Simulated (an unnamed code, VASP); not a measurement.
# Cross-check of MgO between VASP and the unnamed code, part 2 of 2

Aim: how closely do two programs agree when they are given the same cell, functional and k mesh?  The cell comes out of the VASP series on this material, whose earlier steps may have relaxed, scaled or displaced it; both programs get it as it stands.

VASP 6.6.1 and the unnamed code.

So far: The starting structure; the unnamed code: band structure, HSE06; VASP: band structure, HSE06.

## (3) VASP: band structure, HSE06 (continued)

Level of this step: HSE06; plane waves and PAW (Mg, O) (VASP).

Numbers of over 12 decimals in the logs are rounded to 6 here.

OUTCAR, selected parts (step 3):

```text
ion  position               nearest neighbor table
   1  0.000  0.000  0.000-   2 2.16   2 2.16   2 2.16   2 2.16   2 2.16   2 2.16
   2  0.333  0.667  0.500-   1 2.16   1 2.16   1 2.16   1 2.16   1 2.16   1 2.16

  LATTYP: Found a hexagonal cell.
 ALAT       =     2.9380209520
 C/A-ratio  =     0.9120697380

 Subroutine GETGRP returns: Found 12 space group operations
 (whereof 12 operations were pure point group operations)

The static configuration has the point symmetry D_3h.

 Found     28 irreducible k-points:

   k-points           NKPTS =     28   k-points in BZ     NKDIM =    216   number of bands    NBANDS=     10

   dimension x,y,z NGX =    24 NGY =   24 NGZ =   20
   dimension x,y,z NGXF=    48 NGYF=   48 NGZF=   40

   ENCUT  =  520.0 eV  38.22 Ry    6.18 a.u.   5.46  5.46  4.98*2*pi/ulx,y,z

   NELECT =       8.0000    total number of electrons

 k-points in reciprocal lattice and weights: Automatic mesh
   0.00000000  0.00000000  0.00000000       0.005
   0.16666667  0.00000000  0.00000000       0.028
   0.33333333  0.00000000  0.00000000       0.028
   0.50000000  0.00000000  0.00000000       0.014
   0.16666667  0.16666667  0.00000000       0.028
   0.33333333  0.16666667  0.00000000       0.056
   0.33333333  0.33333333  0.00000000       0.009
   0.00000000  0.00000000  0.16666667       0.009
   0.16666667  0.00000000  0.16666667       0.056
[...]
0.33333333  0.16666667  0.50000000       0.056
   0.33333333  0.33333333  0.50000000       0.009

  exchange ACFDT corr.  =         0.00000000  see jH, gK, PRB 81, 115126

 average (electrostatic) potential at core
       1 -31.7292       2 -63.6355

 E-fermi :   2.2981

 k-point     1 :       0.0000    0.0000    0.0000
  band No.  band energies     occupation
      1     -16.9007      2.00000
      2       1.4838      2.00000
      3       1.4838      2.00000
      4       1.6871      2.00000
      5       6.6894      0.00000
      6      15.8168      0.00000
      7      19.6196      0.00000
      8      19.6196      0.00000
      9      23.9344      0.00000
    ...

 k-point     2 :       0.1667    0.0000    0.0000
  band No.  band energies     occupation
      1     -16.6563      2.00000
      2      -0.0437      2.00000
      3       1.2728      2.00000
      4       1.7770      2.00000
      5       8.1243      0.00000
      6      15.6534      0.00000
      7      17.9870      0.00000
      8      20.3601      0.00000
      9      24.7697      0.00000
    ...

 k-point     3 :       0.3333    0.0000    0.0000
  band No.  band energies     occupation
      1     -16.1179      2.00000
      2      -2.1793      2.00000
      3       0.8821      2.00000
      4       1.9659      2.00000
      5       9.9333      0.00000
      6      14.5444      0.00000
      7      17.7965      0.00000
      8      21.6768      0.00000
      9      23.6018      0.00000
    ...

  Total       -0.6957122     -0.6957122     -0.8747189      0.0000000      0.0000000      0.0000000
  in kB      -55.6438123    -55.6438123    -69.9609601      0.0000000      0.0000000      0.0000000
  external PRESSURE =     -60.4161949 kB  Pullay stress =       0.0000000 kB

  energy-cutoff  :      520.00
  volume of cell :       20.03
      direct lattice vectors                 reciprocal lattice vectors
     2.938020952  0.000000000  0.000000000     0.340365170  0.196509922  0.000000000
    -1.469010476  2.544400781  0.000000000     0.000000000  0.393019845  0.000000000
     0.000000000  0.000000000  2.679680000     0.000000000  0.000000000  0.373178887

 POSITION                                       TOTAL-FORCE (eV/Angst)
 -----------------------------------------------------------------------------------
      0.00000      0.00000      0.00000         0.000000      0.000000      0.000000
     -0.00000      1.69627      1.33984         0.000000      0.000000      0.000000
 -----------------------------------------------------------------------------------
    total drift:                                0.000001     -0.000000      0.000000

  FREE ENERGIE OF THE ION-ELECTRON SYSTEM (eV)
  ---------------------------------------------------
  free  energy   TOTEN  =       -13.4832994607 eV

  energy  without entropy=      -13.4832994607  energy(sigma->0) =      -13.48329946

 total charge
# of ion       s       p       d       tot
------------------------------------------
    1        0.141   0.160   0.065   0.367
    2        1.550   3.541   0.000   5.091
--------------------------------------------------
tot          1.691   3.701   0.065   5.457

[... 3 further parts left out ...]
```

The run ends at a pressure of -6.04 GPa.

## (4) Side by side

Known differences besides the PAW data sets themselves: exact exchange at q = 0 is treated differently, which shows on coarse meshes; VASP keeps PBE cores, the unnamed code makes them for the functional; the data sets hold 16 valence electrons in the unnamed code (default PAW (the set named soft_2) files) and 8 in VASP; the cutoff is 420 eV in the unnamed code and 520 eV in VASP; VASP takes a coarser grid for exact exchange (PRECFOCK = Fast). Total energies have different zeros and are not compared.

The two programs side by side:

```tsv
quantity	unnamed code	VASP	difference
pressure (GPa)	-5.70	-6.04	+0.34
gap over the path points (eV)	4.618	4.572	+0.046
```

Levels at points of the path, from each program's valence-band top (eV; 3 filled, then empty):

```tsv
k (reciprocal lattice)	unnamed code	VASP
0.000 0.000 0.000	-0.63 -0.63 -0.42 4.62 13.72	-0.63 -0.63 -0.43 4.57 13.70
0.429 0.000 0.000	-5.01 -1.37 -0.07 8.27 12.55	-5.02 -1.38 -0.07 8.23 12.50
0.405 0.190 0.000	-4.73 -2.62 -0.02 9.58 12.78	-4.75 -2.63 -0.02 9.55 12.73
0.333 0.333 0.000	-3.91 -3.87 0.00 10.32 13.46	-3.93 -3.89 0.00 10.30 13.40
0.190 0.190 0.000	-3.95 -1.77 -0.15 8.28 12.51	-3.97 -1.78 -0.15 8.24 12.46
0.000 0.000 0.071	-0.83 -0.61 -0.61 4.94 13.79	-0.84 -0.61 -0.61 4.89 13.77
0.000 0.000 0.500	-5.67 -0.09 -0.09 10.13 11.01	-5.69 -0.09 -0.09 10.09 10.97
0.429 0.000 0.500	-4.08 -3.44 -0.85 7.68 13.31	-4.10 -3.46 -0.85 7.63 13.27
0.381 0.238 0.500	-3.82 -3.09 -2.06 7.94 12.90	-3.83 -3.11 -2.07 7.89 12.82
0.190 0.190 0.500	-4.47 -2.58 -1.07 8.59 13.78	-4.49 -2.59 -1.07 8.54 13.74
```

Among the levels compared (up to four filled and three empty ones at each point), filled levels agree within 20 meV and empty ones within 90 meV. The unnamed code's pressure holds a Pulay correction of 0.43 GPa; VASP's holds none.

## (5) What came out

```yaml
difference_in_gap_over_the_path_points_band_structure_hse06: 0.046 eV
```

In words: The difference in gap over the path points is 0.046 eV (band structure, HSE06), within the 0.08 eV picked in this series as the mark of a large difference. Differences of this kind measure data sets and numerical settings, not the functional's error against experiment.

Measured cost of the runs behind these results (SCF and bands, HSE06, MgO, 2 atoms, k-mesh 6×6×6), on shared hosts:

| program | cutoff | hardware | wall time |
| --- | --- | --- | --- |
| VASP | 520 eV | 4 MPI ranks of Intel Xeon 6975P-C (Granite Rapids) | not given |
| unnamed code | 420 eV | 4 threads of Arm Neoverse V1 | 13 s |

[Lines on the potential files, build, host, timing and source positions are cut from VASP's logs without a mark.]

[Logs are printed without paths, hosts, clocks, repeated set-up lines and the standing remarks that a program may print on its own settings, such as how far it seeks lower states.]

[Hosts, paths, dates, database ids (printed as entryN), source tags and the programs' standing remarks are cut or masked in the printed files.]
